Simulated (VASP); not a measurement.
# SrFeO3 (Pm-3m) in VASP: single point with LDA+U

Aim: the single point of SrFeO3 with LDA+U.

Program: VASP 6.6.1. These are calculated values, not measurements. Logs are shortened: lines on timing, memory, paths and dates and some standing lists are left out, and cuts for length are marked.

## 1. Starting point

The structure is cubic, space group Pm-3m (No. 221). Conventional cell: a = 3.829 Å, b = 3.829 Å, c = 3.829 Å, α = 90.00°, β = 90.00°, γ = 90.00°. Sr (site symmetry m-3m) is surrounded by 12 O at 2.71 Å. Fe (site symmetry m-3m) has 6 O at 1.91 Å as nearest neighbours. O (site symmetry 4/mmm) has 2 Fe at 1.91 Å as nearest neighbours.

The cell is a database's computed one.

## 2. Single point, LDA+U, collinear spin, typed start

INCAR reads:

```
SYSTEM = SrFeO3
  ALGO = Normal
  EDIFF = 1E-6
  ENCUT = 520
  ISIF = 2
  ISMEAR = -1
  ISPIN = 2
  LASPH = .TRUE.
  LCHARG = .FALSE.
  LDAU = .TRUE.
  LDAUJ = 0 0 0
  LDAUL = -1 2 -1
  LDAUPRINT = 1
  LDAUTYPE = 2
  LDAUU = 0 4.5 0
  LMAXMIX = 4
  LORBIT = 11
  LREAL = .FALSE.
  LWAVE = .FALSE.
  MAGMOM = 0 1.733 0 0 0
  NBANDS = 30
  NELM = 150
  NUPDOWN = 1.733
  PREC = Accurate
  SIGMA = 0.02
```

KPOINTS reads:

```
k-points
0
G
  5 5 5
  0 0 0
```

POSCAR reads:

```
SrFeO3
1.0
    3.8288137933      0.0000000000      0.0000000000
    0.0000000000      3.8288137933      0.0000000000
    0.0000000000      0.0000000000      3.8288137933
Sr Fe O
1 1 3
Direct
    0.0000000000      0.0000000000      0.0000000000
    0.5000000000      0.5000000000      0.5000000000
    0.0000000000      0.5000000000      0.5000000000
    0.5000000000      0.0000000000      0.5000000000
    0.5000000000      0.5000000000      0.0000000000
```

Potentials or basis: VASP PAW LDA potentials, release 64 (Sr_sv, Fe, O).

Command:

```bash
$ cat potpaw_LDA.64/Sr_sv/POTCAR potpaw_LDA.64/Fe/POTCAR potpaw_LDA.64/O/POTCAR > POTCAR
$ mpirun -np 1 vasp_std > vasp.out
```

OUTCAR:

```text
SYSTEM = SrFeO3
   EDIFF = 1E-6
   ENCUT = 520
   ISIF = 2
   ISMEAR = -1
   ISPIN = 2
   LASPH = .TRUE.
   LORBIT = 11
   LREAL = .FALSE.
   NELM = 150
   NUPDOWN = 1.733
   PREC = Accurate

 ion  position               nearest neighbor table
   1  0.000  0.000  0.000-   3 2.71   4 2.71   5 2.71   3 2.71   4 2.71   3 2.71   5 2.71   3 2.71
                             4 2.71   5 2.71   4 2.71   5 2.71   2 3.32   2 3.32   2 3.32   2 3.32
   2  0.500  0.500  0.500-   3 1.91   4 1.91   5 1.91   5 1.91   4 1.91   3 1.91   1 3.32   1 3.32
                             1 3.32   1 3.32   1 3.32   1 3.32   1 3.32   1 3.32
   3  0.000  0.500  0.500-   2 1.91   2 1.91   1 2.71   1 2.71   1 2.71   1 2.71
   4  0.500  0.000  0.500-   2 1.91   2 1.91   1 2.71   1 2.71   1 2.71   1 2.71
   5  0.500  0.500  0.000-   2 1.91   2 1.91   1 2.71   1 2.71   1 2.71   1 2.71

  LATTYP: Found a simple cubic cell.
 ALAT       =     3.8288137933

  Lattice vectors:

 A1 = (   3.8288137933,   0.0000000000,   0.0000000000)
 A2 = (   0.0000000000,   3.8288137933,   0.0000000000)
 A3 = (   0.0000000000,   0.0000000000,   3.8288137933)

Analysis of symmetry for initial positions (statically):
=====================================================================
 Subroutine PRICEL returns:
 Original cell was already a primitive cell.

 Routine SETGRP: Setting up the symmetry group for a
 simple cubic supercell.

 Subroutine GETGRP returns: Found 48 space group operations
 (whereof 48 operations were pure point group operations)
 out of a pool of 48 trial point group operations.

The static configuration has the point symmetry O_h .

Analysis of symmetry for dynamics (positions and initial velocities):
=====================================================================
 Subroutine PRICEL returns:
 Original cell was already a primitive cell.

 Routine SETGRP: Setting up the symmetry group for a
 simple cubic supercell.

 Subroutine GETGRP returns: Found 48 space group operations
 (whereof 48 operations were pure point group operations)
 out of a pool of 48 trial point group operations.

The dynamic configuration has the point symmetry O_h .

Analysis of structural, dynamic, and magnetic symmetry:
=====================================================================
 Subroutine PRICEL returns:
 Original cell was already a primitive cell.

 Routine SETGRP: Setting up the symmetry group for a
 simple cubic supercell.

 Subroutine GETGRP returns: Found 48 space group operations
 (whereof 48 operations were pure point group operations)
 out of a pool of 48 trial point group operations.
[... 164 lines left out ...]
  o =  0.9889  v =  0.0000  0.5226  0.0000  0.8526 -0.0000  0.0000  0.0000  0.0000  0.0000  0.0000      0.0000  0.0000  0.0000  0.0000  0.0000  0.0000  0.0000  0.0000  0.0000  0.0000

 number of electron      35.9999975 magnetization       1.7329998

 Free energy of the ion-electron system (eV)
  ---------------------------------------------------
  ext. energy  EPLUGINS =         0.00000000
  ---------------------------------------------------
  free energy    TOTEN  =       -34.15255467 eV

  energy without entropy =      -34.14514005  energy(sigma->0) =      -34.14884736

 E-fermi :   4.0191     XC(G=0): -11.9941

 val. band max:        3.6246685389   @ k =   0.4000   0.2000   0.2000
 cond. band min:       2.5982564799   @ k =   0.4000   0.4000   0.2000
 fundamental gap:     -1.0264120590
 Fermi energy:         2.5739129869

 spin component 1

 k-point     1 :       0.0000    0.0000    0.0000
  band No.  band energies     occupation
      1     -29.2330      1.00000
      2     -14.9372      1.00000
      3     -13.3847      1.00000
      4     -13.3847      1.00000
      5     -11.3600      1.00000
      6     -11.3600      1.00000
[... 319 lines left out ...]
     29      17.8818      0.00000
     30      17.8818      0.00000
 Fermi energy:         4.0190579885

 spin component 2

 k-point     1 :       0.0000    0.0000    0.0000
  band No.  band energies     occupation
      1     -29.2231      1.00000
      2     -14.9663      1.00000
      3     -13.3385      1.00000
      4     -13.3385      1.00000
      5     -11.3483      1.00000
      6     -11.3483      1.00000
[... 319 lines left out ...]
     29      17.9504      0.00000
     30      17.9504      0.00000

------------------------ aborting loop because EDIFF is reached ----------------------------------------

  FORCE on cell =-STRESS in cart. coord.  units (eV):
  Direction    XX          YY          ZZ          XY          YZ          ZX
  --------------------------------------------------------------------------------------
  -------------------------------------------------------------------------------------
  Total       -4.9894637     -4.9894637     -4.9894637     -0.0000000     -0.0000000      0.0000000
  in kB     -142.4202387   -142.4202387   -142.4202387     -0.0000000     -0.0000000      0.0000000
  external PRESSURE =    -142.4202387 kB  Pullay stress =       0.0000000 kB

 VOLUME and BASIS-vectors are now :
 -----------------------------------------------------------------------------
  energy-cutoff  :      520.00
  volume of cell :       56.13
      direct lattice vectors                 reciprocal lattice vectors
     3.828813793  0.000000000  0.000000000     0.261177496  0.000000000  0.000000000
     0.000000000  3.828813793  0.000000000     0.000000000  0.261177496  0.000000000
     0.000000000  0.000000000  3.828813793     0.000000000  0.000000000  0.261177496

 POSITION                                       TOTAL-FORCE (eV/Angst)
 -----------------------------------------------------------------------------------
      0.00000      0.00000      0.00000         0.000000      0.000000      0.000000
      1.91441      1.91441      1.91441         0.000000      0.000000      0.000000
      0.00000      1.91441      1.91441         0.000000      0.000000      0.000000
      1.91441      0.00000      1.91441         0.000000      0.000000      0.000000
      1.91441      1.91441      0.00000         0.000000      0.000000      0.000000
 -----------------------------------------------------------------------------------
    total drift:                                0.000000      0.000000      0.000000

  FREE ENERGIE OF THE ION-ELECTRON SYSTEM (eV)
  ---------------------------------------------------
  free  energy   TOTEN  =       -34.1525546657 eV

  energy  without entropy=      -34.1451400496  energy(sigma->0) =      -34.14884736

 total charge

# of ion       s       p       d       tot
------------------------------------------
    1        2.000   5.790   0.223   8.013
    2        0.412   0.682   6.183   7.278
    3        1.551   3.397   0.000   4.948
    4        1.551   3.397   0.000   4.948
    5        1.551   3.397   0.000   4.948
--------------------------------------------------
tot          7.065  16.664   6.406  30.135

 magnetization (x)

# of ion       s       p       d       tot
------------------------------------------
    1        0.002   0.005   0.008   0.015
    2       -0.003  -0.004   1.852   1.845
    3       -0.000  -0.043   0.000  -0.043
    4       -0.000  -0.043   0.000  -0.043
    5       -0.000  -0.043   0.000  -0.043
--------------------------------------------------
tot         -0.002  -0.127   1.860   1.731
```

stdout:

```text
POSCAR found type information on POSCAR SrFeO
 POSCAR found :  3 types and       5 ions
 scaLAPACK will be used
 LDA part: xc-table for (Slater(with rela. corr.)+CA(PZ))
 , standard interpolation
 POSCAR, INCAR and KPOINTS ok, starting setup
 FFT: planning ... GRIDC
 FFT: planning ... GRID_SOFT
 FFT: planning ... GRID
 WAVECAR not read
 entering main loop
```

Run time: 28 s. Hardware: 1 thread of Intel Xeon Platinum 8488C (Sapphire Rapids), shared host; peak memory 0.16 GiB.

What came out:

| Property | Result |
| --- | --- |
| Free energy | -34.1526 eV |
| Pressure | -14.2 GPa |
| Net moment | 1.73 μB per cell |
| Site moments | Sr +0.01; Fe +1.84; O -0.04 μB |
| Valence electrons inside the program's atomic spheres | Sr 8.01; Fe 7.28; O 4.95 |

Eigenvalues of the final occupation matrices:
```tsv
site	spin	trace	eigenvalues
site 2 d	1	4.04	0.53 0.53 0.99 0.99 0.99
site 2 d	2	2.18	0.32 0.32 0.51 0.51 0.51
```

Caveat: the total moment is fixed, so each spin has its own Fermi level; a cell with one magnetic atom can't hold antiferromagnetic order, which such compounds often take.
